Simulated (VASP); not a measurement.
# Th (Im-3m) in VASP: single point with BLYP

Aim: the single point of Th with BLYP.

All numbers are computed with VASP 6.6.1; they aren't measurements. Logs are shortened: lines on timing, memory, paths and dates and some standing lists are left out, and cuts for length are marked.

## Step 1: The crystal as given

Symmetry: Im-3m, No. 229, cubic system. The conventional cell has a = 4.110 Å, b = 4.110 Å, c = 4.110 Å, α = 90.00°, β = 90.00°, γ = 90.00°. Th (site symmetry m-3m) is surrounded by 8 Th at 3.56 Å.

This isn't the form of Th at room conditions, which is fcc.

## Step 2: Single point, BLYP

Input file INCAR:

```
SYSTEM = Th
  PREC = Accurate
  ENCUT = 520
  EDIFF = 1E-7
  ISMEAR = 0
  SIGMA = 0.15
  LREAL = .FALSE.
  LASPH = .TRUE.
  NELM = 60
  ALGO = Normal
  ISIF = 2
  LWAVE = .FALSE.
  LCHARG = .FALSE.
  GGA = B5
  ALDAX = 1.0
  AGGAX = 1.0
  AGGAC = 1.0
  ALDAC = 0.0
  NBANDS = 12
```

Input file KPOINTS:

```
regular mesh
0
G
  9 9 9
  0 0 0
```

Input file POSCAR:

```
Th
1.0
   -2.0550000000      2.0550000000      2.0550000000
    2.0550000000     -2.0550000000      2.0550000000
    2.0550000000      2.0550000000     -2.0550000000
Th
1
Direct
    0.0000000000      0.0000000000      0.0000000000
```

Potentials or basis: VASP PAW PBE potentials, release 64 (Th).

On the command line:

```console
$ cat potpaw_PBE.64/Th/POTCAR > POTCAR
$ mpirun -np 1 vasp_std > vasp.out
```

OUTCAR:

```text
SYSTEM = Th
   PREC = Accurate
   ENCUT = 520
   EDIFF = 1E-7
   ISMEAR = 0
   LREAL = .FALSE.
   LASPH = .TRUE.
   NELM = 60
   ISIF = 2
   GGA = B5

 ion  position               nearest neighbor table
   1  0.000  0.000  0.000-

  LATTYP: Found a body centered cubic cell.
 ALAT       =     4.1100000000

  Lattice vectors:

 A1 = (  -2.0550000000,   2.0550000000,   2.0550000000)
 A2 = (   2.0550000000,  -2.0550000000,   2.0550000000)
 A3 = (   2.0550000000,   2.0550000000,  -2.0550000000)

Analysis of symmetry for initial positions (statically):
=====================================================================
 Subroutine PRICEL returns:
 Original cell was already a primitive cell.

 Routine SETGRP: Setting up the symmetry group for a
 body centered cubic supercell.

 Subroutine GETGRP returns: Found 48 space group operations
 (whereof 48 operations were pure point group operations)
 out of a pool of 48 trial point group operations.

The static configuration has the point symmetry O_h .

Analysis of symmetry for dynamics (positions and initial velocities):
=====================================================================
 Subroutine PRICEL returns:
 Original cell was already a primitive cell.

 Routine SETGRP: Setting up the symmetry group for a
 body centered cubic supercell.

 Subroutine GETGRP returns: Found 48 space group operations
 (whereof 48 operations were pure point group operations)
 out of a pool of 48 trial point group operations.

The dynamic configuration has the point symmetry O_h .

 Subroutine INISYM returns: Found 48 space group operations
 (whereof 48 operations are pure point group operations),
 and found     1 'primitive' translations

----------------------------------------------------------------------------------------

                                     Primitive cell

  volume of cell :      34.7133

  direct lattice vectors                    reciprocal lattice vectors
    -2.055000000  2.055000000  2.055000000     0.000000000  0.243309002  0.243309002
     2.055000000 -2.055000000  2.055000000     0.243309002  0.000000000  0.243309002
     2.055000000  2.055000000 -2.055000000     0.243309002  0.243309002  0.000000000

  length of vectors
[... 85 lines left out ...]
   NFREE  =      0    steps in history (QN), initial steepest desc. (CG)
   ISIF   =      2    stress and relaxation
   ISYM   =      2    0-nonsym 1-usesym 2-fastsym
   POTIM  = 0.5000    time-step for ionic-motion
   TEBEG  =    0.0;   TEEND  =   0.0 temperature during run
   PSTRESS=    0.0 pullay stress
   NELECT =      12.0000    total number of electrons
   NUPDOWN=      -1.0000    fix difference up-down
   EMIN   =  10.00;   EMAX   =-10.00  energy-range for DOS
   EFERMI =   0.00;   METHOD = LEGACY
   ISMEAR =     0;   SIGMA  =   0.15  broadening in eV -4-tet -1-fermi 0-gaus
   EFERMI_NEDOS =   21; number of points for ismear=-14 and -15
   IALGO  =     38    algorithm
   IMIX   =      4    mixing-type and parameters
     AMIX     =   0.40;   BMIX     =  1.00
     AMIX_MAG =   1.60;   BMIX_MAG =  1.00
  volume/ion in A,a.u.               =      34.71       234.26
  Fermi-wavevector in a.u.,A,eV,Ry     =   1.148956  2.171212 17.961052  1.320100
  Thomas-Fermi vector in A             =   2.285628
   LORBIT       =      0    0 simple, 1 ext, 2 COOP (PROOUT), +10 PAW based schemes
   GGA     = B5    functional components
   LHFCALC =     F    Hartree Fock is set to
   AEXX    =    0.0000 exact exchange contribution
   IVDW    =     0    specifies the selected vdW correction
   LEPSILON=     F    determine dielectric tensor
   LRPA    =     F    only Hartree local field effects (RPA)
 non-spin polarized calculation
 Gauss-broadening in eV      SIGMA  =   0.15
  energy-cutoff  :      520.00
  volume of cell :       34.71
 maximum number of plane-waves:       959
   NGX = 13   NGY = 13   NGZ = 13

 number of electron      11.9999999 magnetization

 Free energy of the ion-electron system (eV)
  ---------------------------------------------------
  ext. energy  EPLUGINS =         0.00000000
  ---------------------------------------------------
  free energy    TOTEN  =        -5.90629964 eV

  energy without entropy =       -5.87792086  energy(sigma->0) =       -5.89211025

 E-fermi :   7.5733     XC(G=0):  -9.9486

 val. band max:        7.5658140520   @ k =   0.1111   0.1111   0.0000
 cond. band min:       7.5741370839   @ k =   0.3333   0.2222   0.1111
 fundamental gap:      0.0083230319
 Fermi energy:         7.5732610130

 k-point     1 :       0.0000    0.0000    0.0000
  band No.  band energies     occupation
      1     -32.0194      2.00000
      2      -9.0584      2.00000
      3      -9.0584      2.00000
      4      -9.0584      2.00000
      5       3.1110      2.00000
      6       8.6261      0.00000
      7       8.6261      0.00000
      8       8.6261      0.00000
      9       8.7918      0.00000
     10       8.7918      0.00000
     11       8.7918      0.00000
     12      10.4023      0.00000
[... 331 lines left out ...]
 k-point    24 :      -0.4444   -0.4444    0.1111
  band No.  band energies     occupation
      1     -31.8067      2.00000
      2     -10.7569      2.00000
      3      -9.9708      2.00000
      4      -9.3761      2.00000
      5       5.8170      2.00000
      6       7.2421      1.99820
      7       7.8907      0.00277
      8       8.3967      0.00000
      9       9.3612      0.00000
     10       9.8464      0.00000
     11      10.1973      0.00000
     12      10.2891      0.00000

 [... further k-points ...]

------------------------ aborting loop because EDIFF is reached ----------------------------------------

  FORCE on cell =-STRESS in cart. coord.  units (eV):
  Direction    XX          YY          ZZ          XY          YZ          ZX
  --------------------------------------------------------------------------------------
  -------------------------------------------------------------------------------------
  Total        0.1396013      0.1396013      0.1396013     -0.0000000     -0.0000000     -0.0000000
  in kB        6.4432462      6.4432462      6.4432462     -0.0000000     -0.0000000     -0.0000000
  external PRESSURE =       6.4432462 kB  Pullay stress =       0.0000000 kB

 VOLUME and BASIS-vectors are now :
 -----------------------------------------------------------------------------
  energy-cutoff  :      520.00
  volume of cell :       34.71
      direct lattice vectors                 reciprocal lattice vectors
    -2.055000000  2.055000000  2.055000000     0.000000000  0.243309002  0.243309002
     2.055000000 -2.055000000  2.055000000     0.243309002  0.000000000  0.243309002
     2.055000000  2.055000000 -2.055000000     0.243309002  0.243309002  0.000000000

 POSITION                                       TOTAL-FORCE (eV/Angst)
 -----------------------------------------------------------------------------------
      0.00000      0.00000      0.00000         0.000000      0.000000      0.000000
 -----------------------------------------------------------------------------------
    total drift:                                0.000000      0.000000      0.000000

  FREE ENERGIE OF THE ION-ELECTRON SYSTEM (eV)
  ---------------------------------------------------
  free  energy   TOTEN  =        -5.9062996429 eV

  energy  without entropy=       -5.8779208582  energy(sigma->0) =       -5.89211025
```

OSZICAR:

```text
N       E                     dE             d eps       ncg     rms          rms(c)
DAV:   1     0.101671463401E+03    0.10167E+03   -0.54524E+03   840   0.958E+02
DAV:   2     0.582548850622E+00   -0.10109E+03   -0.97740E+02  1040   0.209E+02
DAV:   3    -0.671060035773E+01   -0.72931E+01   -0.71979E+01  1176   0.644E+01
DAV:   4    -0.696611012032E+01   -0.25551E+00   -0.25492E+00  1324   0.117E+01
DAV:   5    -0.697374094832E+01   -0.76308E-02   -0.76283E-02  1252   0.156E+00    0.188E+01
DAV:   6    -0.609395377254E+01    0.87979E+00   -0.14477E+00  1220   0.716E+00    0.124E+01
DAV:   7    -0.592661281175E+01    0.16734E+00   -0.15124E+00  1308   0.736E+00    0.374E+00
DAV:   8    -0.592386375811E+01    0.27491E-02   -0.38366E-01  1084   0.413E+00    0.819E-01
DAV:   9    -0.590649900015E+01    0.17365E-01   -0.10231E-01  1108   0.206E+00    0.215E-01
DAV:  10    -0.590630829607E+01    0.19070E-03   -0.25674E-03  1208   0.396E-01    0.528E-02
DAV:  11    -0.590629851499E+01    0.97811E-05   -0.18851E-04  1272   0.108E-01    0.133E-02
DAV:  12    -0.590629888920E+01   -0.37422E-06   -0.41071E-06  1276   0.121E-02    0.343E-03
DAV:  13    -0.590629953861E+01   -0.64940E-06   -0.19972E-07  1176   0.378E-03    0.126E-03
DAV:  14    -0.590629965742E+01   -0.11881E-06   -0.84811E-08  1044   0.197E-03    0.667E-04
DAV:  15    -0.590629964292E+01    0.14503E-07   -0.82528E-09   676   0.751E-04
   1 F= -.59062996E+01 E0= -.58921103E+01  d E =-.283788E-01
```

Wall time 23 s (1 thread of AMD EPYC 9R45 (Zen 5), shared host); peak memory 0.14 GiB.

What came out:

```yaml
Free_energy: -5.9063 eV
Pressure: 0.6 GPa
Band_gap_on_the_k_mesh: none (metal or under the smearing width)
```

Caveat: the PAW data sets were made with another functional, which shifts forces and pressure a little; spin-orbit coupling is left out, which moves the levels of the heavy elements.
